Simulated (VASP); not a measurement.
## BaAs2Ru2: how cutoff and mesh change the relaxed cell

How far does the relaxed cell of BaAs2Ru2 depend on cutoff and k mesh? The starting structure is a computed structure from the Materials Project. The first relaxation on each setting starts from this cell expanded by 3 % in volume.

Main program and level: VASP 6.6.1; Kohn-Sham DFT with plane waves and PAW; PBEsol.

### Step 1. Set-up

It takes space group I4/mmm (No. 139, tetragonal). The conventional cell has a = 4.171 Å, b = 4.171 Å, c = 12.425 Å, α = 90.00°, β = 90.00°, γ = 90.00°. Ba has 8 As at 3.50 Å and 8 Ru at 3.74 Å nearest. Ru has 4 As at 2.42 Å and 4 Ru at 2.95 Å and 4 Ba at 3.74 Å nearest. Nearest to As lie 4 Ru at 2.42 Å and 4 Ba at 3.50 Å. Farther neighbours are not listed.

As a file:

```xyz
5
Lattice="-2.0856 2.0856 6.2125 2.0856 -2.0856 6.2125 2.0856 2.0856 -6.2125" Properties=species:S:1:pos:R:3 pbc="T T T"
Ba    0.0000    0.0000    0.0000
Ru    2.0856    0.0000    3.1062
Ru    0.0000    2.0856    3.1062
As    0.0000    0.0000    4.3317
As    0.0000    0.0000    8.0932
```

### Step 2. Reference relaxation

This run starts from the cell of an earlier relaxation, which isn't shown; the restart sets up the plane waves anew.

INCAR reads:

```
SYSTEM = BaAs2Ru2
PREC = Accurate
ENCUT = 450
EDIFF = 1E-06
NELM = 100
ISMEAR = 1
SIGMA = 0.15
LREAL = .FALSE.
ALGO = Normal
GGA = PS
NBANDS = 30
LASPH = .TRUE.
LORBIT = 11
LWAVE = .FALSE.
LCHARG = .FALSE.
KPAR = 8
IBRION = 2
NSW = 50
ISIF = 3
EDIFFG = -0.006
```

POSCAR reads:

```
BaAs2Ru2
1.0
   -2.0743335593      2.0743335593      6.0631992995
    2.0743335593     -2.0743335593      6.0631992995
    2.0743335593      2.0743335593     -6.0631992995
Ba Ru As
1 2 2
Direct
    0.0000000000      0.0000000000      0.0000000000
    0.2500000000      0.7500000000      0.5000000000
    0.7500000000      0.2500000000      0.5000000000
    0.3513574040      0.3513574040      0.0000000000
    0.6486425960      0.6486425960      0.0000000000
```

KPOINTS reads:

```
Automatic mesh
0
Gamma
10 10 10
0 0 0
```

Potentials, in the order of the species: Ba_sv, Ru_pv and As (PBE family, release 64).

Command:

```console
$ mpirun -np 8 vasp_std
```

Output:

```text
[banner, memory and clock lines left out]
running    8 mpi-ranks, on    1 nodes
 distrk:  each k-point on    1 cores,    8 groups
 distr:  one band on    1 cores,    1 groups

 POSCAR found type information on POSCAR BaRuAs
 POSCAR found :  3 types and       5 ions
|                                                                             |
|           W    W    AA    RRRRR   N    N  II  N    N   GGGG   !!!           |
|           W    W   A  A   R    R  NN   N  II  NN   N  G    G  !!!           |
|           W    W  A    A  R    R  N N  N  II  N N  N  G       !!!           |
|           W WW W  AAAAAA  RRRRR   N  N N  II  N  N N  G  GGG   !            |
|           WW  WW  A    A  R   R   N   NN  II  N   NN  G    G                |
|           W    W  A    A  R    R  N    N  II  N    N   GGGG   !!!           |
|                                                                             |
|     For optimal performance we recommend to set                             |
|       NCORE = 2 up to number-of-cores-per-socket                            |
|     NCORE specifies how many cores store one orbital (NPAR=cpu/NCORE).      |
|     This setting can greatly improve the performance of VASP for DFT.       |
|     The default, NCORE=1 might be grossly inefficient on modern             |
|     multi-core architectures or massively parallel machines. Do your        |
|     Unfortunately you need to use the default for GW and RPA                |
|     calculations (for HF NCORE is supported but not extensively tested      |
|     yet).                                                                   |
|                                                                             |

|                                                                             |
|               ----> ADVICE to this user running VASP <----                  |
|                                                                             |
|     You enforced a specific xc type in the INCAR file but a different       |
|     [... a line on the potential file left out ...]
|     I HOPE YOU KNOW WHAT YOU ARE DOING!                                     |
|                                                                             |

 LDA part: xc-table for (Slater+PW92), standard interpolation
 POSCAR, INCAR and KPOINTS ok, starting setup
 FFT: planning ... GRIDC
 FFT: planning ... GRID_SOFT
 FFT: planning ... GRID
 WAVECAR not read
 entering main loop
       N       E                     dE             d eps       ncg     rms          rms(c)
DAV:   1     0.381976131545E+03    0.38198E+03   -0.24225E+04  6752   0.137E+03
DAV:   2    -0.171539333168E+02   -0.39913E+03   -0.38202E+03  7112   0.369E+02
DAV:   3    -0.368233861064E+02   -0.19669E+02   -0.19056E+02  8132   0.745E+01
DAV:   4    -0.372619532397E+02   -0.43857E+00   -0.43699E+00  7866   0.964E+00
DAV:   5    -0.372747781687E+02   -0.12825E-01   -0.12822E-01  8296   0.145E+00    0.190E+01
DAV:   6    -0.365347556600E+02    0.74002E+00   -0.78424E+00  7010   0.185E+01    0.553E+00
DAV:   7    -0.361755562913E+02    0.35920E+00   -0.22485E+00  6930   0.105E+01    0.548E+00
DAV:   8    -0.360815894129E+02    0.93967E-01   -0.32248E-01  7136   0.384E+00    0.940E-01
DAV:   9    -0.360790681418E+02    0.25213E-02   -0.34712E-02  7718   0.993E-01    0.219E-01
DAV:  10    -0.360786742443E+02    0.39390E-03   -0.37075E-03  7210   0.417E-01    0.547E-02
DAV:  11    -0.360786942523E+02   -0.20008E-04   -0.19302E-04  7384   0.797E-02    0.293E-02
DAV:  12    -0.360787017540E+02   -0.75017E-05   -0.34952E-05  7324   0.321E-02    0.163E-02
DAV:  13    -0.360786995032E+02    0.22508E-05   -0.84894E-06  6380   0.202E-02    0.265E-03
DAV:  14    -0.360786993376E+02    0.16562E-06   -0.13191E-06  4712   0.567E-03
   1 F= -.36078699E+02 E0= -.36079282E+02  d E =-.360787E+02
 curvature:   0.00 expect dE= 0.000E+00 dE for cont linesearch  0.000E+00
 trial: gam= 0.00000 g(F)=  0.317E-05 g(S)=  0.654E-05 ort = 0.000E+00 (trialstep = 0.100E+01)
 search vector abs. value=  0.972E-05
 reached required accuracy - stopping structural energy minimisation
```

The job ended after 43 s (8 MPI ranks of AMD EPYC 9R45, shared host; peak memory 3.9 GiB; 5.6 min of CPU time).

Lines that name or quote the potential files are left out of all logs, and their timing lines are given in words.

From OUTCAR (step 2):

```text
ion  position               nearest neighbor table
   1  0.000  0.000  0.000-   5 3.44   5 3.44   5 3.44   4 3.44   5 3.44   4 3.44   4 3.44   4 3.44
                             2 3.67   3 3.67   3 3.67   2 3.67   3 3.67   2 3.67   2 3.67   3 3.67
   2  0.250  0.750  0.500-   5 2.41   4 2.41   4 2.41   5 2.41   3 2.93   3 2.93   3 2.93   3 2.93
                             1 3.67   1 3.67   1 3.67   1 3.67
   3  0.750  0.250  0.500-   5 2.41   4 2.41   4 2.41   5 2.41   2 2.93   2 2.93   2 2.93   2 2.93
                             1 3.67   1 3.67   1 3.67   1 3.67
   4  0.351  0.351  0.000-   2 2.41   3 2.41   2 2.41   3 2.41   1 3.44   1 3.44   1 3.44   1 3.44

  LATTYP: Found a body centered tetragonal cell.
 ALAT       =     4.1486671186
 C/A-ratio  =     2.9229625449

 Subroutine GETGRP returns: Found 16 space group operations
 (whereof 16 operations were pure point group operations)

The static configuration has the point symmetry D_4h.

 Found    102 irreducible k-points:

   k-points           NKPTS =    102   k-points in BZ     NKDIM =    102   number of bands    NBANDS=     30

   dimension x,y,z NGX =    48 NGY =   48 NGZ =   48
   dimension x,y,z NGXF=    96 NGYF=   96 NGZF=   96

   ENCUT  =  450.0 eV  33.07 Ry    5.75 a.u.  11.65 11.65 11.65*2*pi/ulx,y,z

   NELECT =      48.0000    total number of electrons

 k-points in reciprocal lattice and weights: Automatic mesh
   0.00000000  0.00000000  0.00000000       0.001
   0.10000000  0.00000000  0.00000000       0.008
   0.20000000  0.00000000  0.00000000       0.008
   0.30000000  0.00000000  0.00000000       0.008
   0.40000000  0.00000000 -0.00000000       0.008
   0.50000000 -0.00000000  0.00000000       0.004
   0.10000000  0.10000000  0.00000000       0.008
   0.20000000  0.10000000  0.00000000       0.016
   0.30000000  0.10000000 -0.00000000       0.016
[...]
-0.40000000 -0.40000000  0.40000000       0.002
   0.50000000  0.50000000  0.50000000       0.001

 average (electrostatic) potential at core
       1 -33.2433       2 -72.4705       3 -72.4705       4 -47.8134       5 -47.8134

 E-fermi :   6.6359

 k-point     1 :       0.0000    0.0000    0.0000
  band No.  band energies     occupation
    ...
     20       5.4920      2.00000
     21       5.6087      2.00000
     22       6.4410      2.06939
     23       6.5046      2.01364
     24       6.5046      2.01364
     25       6.9723     -0.00675
     26       7.8525     -0.00000
     27       9.0407     -0.00000
     28       9.8263      0.00000
     29       9.8263      0.00000
    ...

 k-point     2 :       0.1000    0.0000    0.0000
  band No.  band energies     occupation
    ...
     20       5.4285      2.00000
     21       5.6469      2.00000
     22       6.3141      2.00972
     23       6.3966      2.04661
     24       6.3992      2.04817
     25       7.0480     -0.00071
     26       7.8803     -0.00000
     27       9.0280     -0.00000
     28       9.4768     -0.00000
     29       9.9035      0.00000
    ...

 k-point     3 :       0.2000    0.0000    0.0000
  band No.  band energies     occupation
    ...
     20       5.2828      2.00000
     21       5.7150      2.00000
     22       5.9638      2.00000
     23       6.0914      2.00000
     24       6.1376      2.00003
     25       7.1052     -0.00009
     26       7.9912     -0.00000
     27       8.9480     -0.00000
     28       9.2048     -0.00000
     29      10.0890      0.00000
    ...

  Total        0.0080987      0.0080987     -0.0233865      0.0000000      0.0000000      0.0000000
  in kB        0.1243385      0.1243385     -0.3590509      0.0000000      0.0000000      0.0000000
  external PRESSURE =      -0.0367913 kB  Pullay stress =       0.0000000 kB

  energy-cutoff  :      450.00
  volume of cell :      104.36
      direct lattice vectors                 reciprocal lattice vectors
    -2.074333559  2.074333559  6.063199299     0.000000000  0.241041272  0.082464715
     2.074333559 -2.074333559  6.063199299     0.241041272  0.000000000  0.082464715
     2.074333559  2.074333559 -6.063199299     0.241041272  0.241041272  0.000000000

 POSITION                                       TOTAL-FORCE (eV/Angst)
 -----------------------------------------------------------------------------------
      0.00000      0.00000      0.00000         0.000000      0.000000      0.000000
      2.07433     -0.00000      3.03160         0.000000      0.000000      0.000000
     -0.00000      2.07433      3.03160         0.000000      0.000000      0.000000
      0.00000      0.00000      4.26070        -0.000000     -0.000000      0.005735
      0.00000      0.00000      7.86570         0.000000      0.000000     -0.005735
 -----------------------------------------------------------------------------------
    total drift:                                0.000000     -0.000000      0.000000

  FREE ENERGIE OF THE ION-ELECTRON SYSTEM (eV)
  ---------------------------------------------------
  free  energy   TOTEN  =       -36.0786993376 eV

  energy  without entropy=      -36.0804461250  energy(sigma->0) =      -36.07928160

 reached required accuracy - stopping structural energy minimisation

 total charge
# of ion       s       p       d       tot
------------------------------------------
    1        2.004   5.581   0.352   7.937
    2        0.318   6.242   6.205  12.764
    3        0.318   6.242   6.205  12.764
    4        1.210   1.557   0.103   2.870
    5        1.210   1.557   0.103   2.870
--------------------------------------------------
tot          5.059  21.179  12.968  39.206

[... 3 further parts left out ...]
```

CONTCAR:

```
BaAs2Ru2
   1.00000000000000
    -2.0743335592999999    2.0743335592999999    6.0631992994999999
     2.0743335592999999   -2.0743335592999999    6.0631992994999999
     2.0743335592999999    2.0743335592999999   -6.0631992994999999
  Ba              Ru              As
     1     2     2
Direct
     0.0000000000000000    0.0000000000000000    0.0000000000000000
     0.2500000000000000    0.7500000000000000    0.5000000000000000
     0.7500000000000000    0.2500000000000000    0.5000000000000000
     0.3513574039999980    0.3513574039999980    0.0000000000000000
     0.6486425960000020    0.6486425960000020    0.0000000000000000
```

The PAW data sets were made with PBE, which is usual practice but a small mismatch for other functionals. The run keeps the 16 symmetry operations of its start, so it cannot find a distortion of lower symmetry.

The reference relaxation ends at 20.871 Å³ an atom.

### Step 3. Relaxation with a cutoff of 240 eV

Against step 2 the input has ENCUT = 240. This run starts from the cell of an earlier relaxation, which isn't shown; the restart sets up the plane waves anew.

Changes to INCAR since step 2:

```diff
@@ -2,3 +2,3 @@
 PREC = Accurate
-ENCUT = 450
+ENCUT = 240
 EDIFF = 1E-06
```

POSCAR reads:

```
BaAs2Ru2
1.0
   -2.0668526825      2.0668526825      6.0189716047
    2.0668526825     -2.0668526825      6.0189716047
    2.0668526825      2.0668526825     -6.0189716047
Ba Ru As
1 2 2
Direct
    0.0000000000      0.0000000000      0.0000000000
    0.2500000000      0.7500000000      0.5000000000
    0.7500000000      0.2500000000      0.5000000000
    0.3524119338      0.3524119338      0.0000000000
    0.6475880662      0.6475880662      0.0000000000
```

KPOINTS is that of step 2.

Command:

```console
$ mpirun -np 8 vasp_std
```

Output:

```text
[banner, memory and clock lines left out]
running    8 mpi-ranks, on    1 nodes
[...]
[... a notice as in an earlier step ...]

 [... a notice as in an earlier step ...]

 LDA part: xc-table for (Slater+PW92), standard interpolation
 POSCAR, INCAR and KPOINTS ok, starting setup
[...]
entering main loop
       N       E                     dE             d eps       ncg     rms          rms(c)
DAV:   1     0.240271194382E+03    0.24027E+03   -0.17801E+04  7440   0.844E+02
DAV:   2    -0.258616467955E+02   -0.26613E+03   -0.25391E+03  7234   0.278E+02
DAV:   3    -0.369802887646E+02   -0.11119E+02   -0.10874E+02  7818   0.525E+01
DAV:   4    -0.372295194341E+02   -0.24923E+00   -0.24859E+00  8100   0.671E+00
[...]
DAV:  12    -0.360307429677E+02   -0.63796E-05   -0.30969E-05  7220   0.289E-02    0.146E-02
DAV:  13    -0.360307412180E+02    0.17497E-05   -0.74068E-06  6368   0.184E-02    0.224E-03
DAV:  14    -0.360307409889E+02    0.22904E-06   -0.94916E-07  4474   0.440E-03
   1 F= -.36030741E+02 E0= -.36031399E+02  d E =-.360307E+02
[... from here on, the cycles between the ionic steps are left out ...]
   2 F= -.36010999E+02 E0= -.36011584E+02  d E =0.197423E-01
   3 F= -.36037816E+02 E0= -.36038456E+02  d E =-.707507E-02
   4 F= -.36040522E+02 E0= -.36041158E+02  d E =-.270581E-02
   5 F= -.36041486E+02 E0= -.36042113E+02  d E =-.366998E-02
[...]
reached required accuracy - stopping structural energy minimisation
```

Wall time 61 s (8 MPI ranks); peak memory 2.4 GiB.

OUTCAR, selected parts (step 3):

```text
  Total       -0.0134906     -0.0134906     -0.0036835      0.0000000      0.0000000      0.0000000
  in kB       -0.2135779     -0.2135779     -0.0583164      0.0000000      0.0000000      0.0000000
  external PRESSURE =      -0.1618240 kB  Pullay stress =       0.0000000 kB

 POSITION                                       TOTAL-FORCE (eV/Angst)
 -----------------------------------------------------------------------------------
      0.00000      0.00000      0.00000        -0.000000     -0.000000      0.000000
      2.06300      0.00000      2.97234        -0.000000     -0.000000      0.000000
      0.00000      2.06300      2.97234        -0.000000     -0.000000     -0.000000
      0.00000      0.00000      4.20300         0.000000      0.000000      0.002188
      0.00000      0.00000      7.68635         0.000000      0.000000     -0.002188
 -----------------------------------------------------------------------------------
    total drift:                               -0.000000      0.000000     -0.000000

  FREE ENERGIE OF THE ION-ELECTRON SYSTEM (eV)
  ---------------------------------------------------
  free  energy   TOTEN  =       -36.0414860383 eV

  energy  without entropy=      -36.0433675372  energy(sigma->0) =      -36.04211320

[... 2 parts as in an earlier step ...]

[... 2 further parts left out ...]
[key lines of the parts left out:]
E-fermi :   6.9411
```

With a cutoff of 240 eV the cell ends at 20.240 Å³ an atom, -3.02 % from the reference, a by -0.5 % and c by -2.0 %, and since the restart alone still moved it by -1.6 % it may not have settled.

### Step 4. Relaxation with a 6×6×6 mesh

Against step 2 the input has a 6×6×6 mesh. This run starts from the cell of an earlier relaxation, which isn't shown; the restart sets up the plane waves anew.

Changes to INCAR since step 3:

```diff
@@ -2,3 +2,3 @@
 PREC = Accurate
-ENCUT = 240
+ENCUT = 450
 EDIFF = 1E-06
```

POSCAR reads:

```
BaAs2Ru2
1.0
   -2.0739882303      2.0739882303      6.0702009543
    2.0739882303     -2.0739882303      6.0702009543
    2.0739882303      2.0739882303     -6.0702009543
Ba Ru As
1 2 2
Direct
    0.0000000000      0.0000000000      0.0000000000
    0.2500000000      0.7500000000      0.5000000000
    0.7500000000      0.2500000000      0.5000000000
    0.3514460453      0.3514460453      0.0000000000
    0.6485539547      0.6485539547      0.0000000000
```

KPOINTS reads:

```
Automatic mesh
0
Gamma
6 6 6
0 0 0
```

Command:

```console
$ mpirun -np 8 vasp_std
```

Output:

```text
[... set-up lines as in an earlier step ...]
 entering main loop
       N       E                     dE             d eps       ncg     rms          rms(c)
DAV:   1     0.382308807564E+03    0.38231E+03   -0.24269E+04  1984   0.137E+03
DAV:   2    -0.162236934842E+02   -0.39853E+03   -0.38059E+03  2062   0.370E+02
DAV:   3    -0.367874373632E+02   -0.20564E+02   -0.19940E+02  2408   0.755E+01
DAV:   4    -0.372516293576E+02   -0.46419E+00   -0.46200E+00  2300   0.974E+00
[...]
DAV:  12    -0.360744603273E+02   -0.56637E-05   -0.29350E-05  2166   0.279E-02    0.155E-02
DAV:  13    -0.360744589357E+02    0.13916E-05   -0.70389E-06  1880   0.179E-02    0.268E-03
DAV:  14    -0.360744588818E+02    0.53933E-07   -0.65261E-07  1284   0.403E-03
   1 F= -.36074459E+02 E0= -.36074475E+02  d E =-.360745E+02
[...]
2 F= -.36074464E+02 E0= -.36074475E+02  d E =-.534342E-05
[...]
3 F= -.36074468E+02 E0= -.36074481E+02  d E =-.961255E-05
[...]
4 F= -.36074476E+02 E0= -.36074484E+02  d E =-.712106E-05
 trial-energy change:   -0.000007  1 .order   -0.000008   -0.000011   -0.000005
 step:   1.8715(harm=  1.8715)  dis= 0.00078  next Energy=   -36.074479 (dE=-0.110E-04)
 reached required accuracy - stopping structural energy minimisation
```

Run time: 39 s. Hardware: 8 MPI ranks; peak memory 3 GiB.

From OUTCAR (step 4):

```text
  Total        0.0090407      0.0090407     -0.0060391      0.0000000     -0.0000000      0.0000000
  in kB        0.1387765      0.1387765     -0.0927007      0.0000000     -0.0000000      0.0000000
  external PRESSURE =       0.0616174 kB  Pullay stress =       0.0000000 kB

 POSITION                                       TOTAL-FORCE (eV/Angst)
 -----------------------------------------------------------------------------------
      0.00000      0.00000     -0.00000        -0.000000     -0.000000      0.000000
      2.07386     -0.00000      3.03353        -0.000000     -0.000000      0.000000
     -0.00000      2.07386      3.03353        -0.000000     -0.000000      0.000000
      0.00000      0.00000      4.26493        -0.000000     -0.000000      0.003651
      2.07386      2.07386      1.80212         0.000000      0.000000     -0.003651
 -----------------------------------------------------------------------------------
    total drift:                                0.000000     -0.000000      0.000000

  FREE ENERGIE OF THE ION-ELECTRON SYSTEM (eV)
  ---------------------------------------------------
  free  energy   TOTEN  =       -36.0744756154 eV

  energy  without entropy=      -36.0745022212  energy(sigma->0) =      -36.07448448

[... 1 part as in an earlier step ...]

[... 3 further parts left out ...]
[key lines of the parts left out:]
E-fermi :   6.6960
```

With a 6×6×6 mesh the cell ends at 20.875 Å³ an atom, +0.02 % from the reference.

(Continued in part 2 of 2.)

[Lines on the potential files, build, host, timing and source positions are cut from VASP's logs without a mark.]

[Logs are printed without paths, hosts, clocks, repeated set-up lines and the standing remarks that a program may print on its own settings, such as how far it seeks lower states.]

[Hosts, paths, dates, database ids (printed as entryN), source tags and the programs' standing remarks are cut or masked in the printed files.]
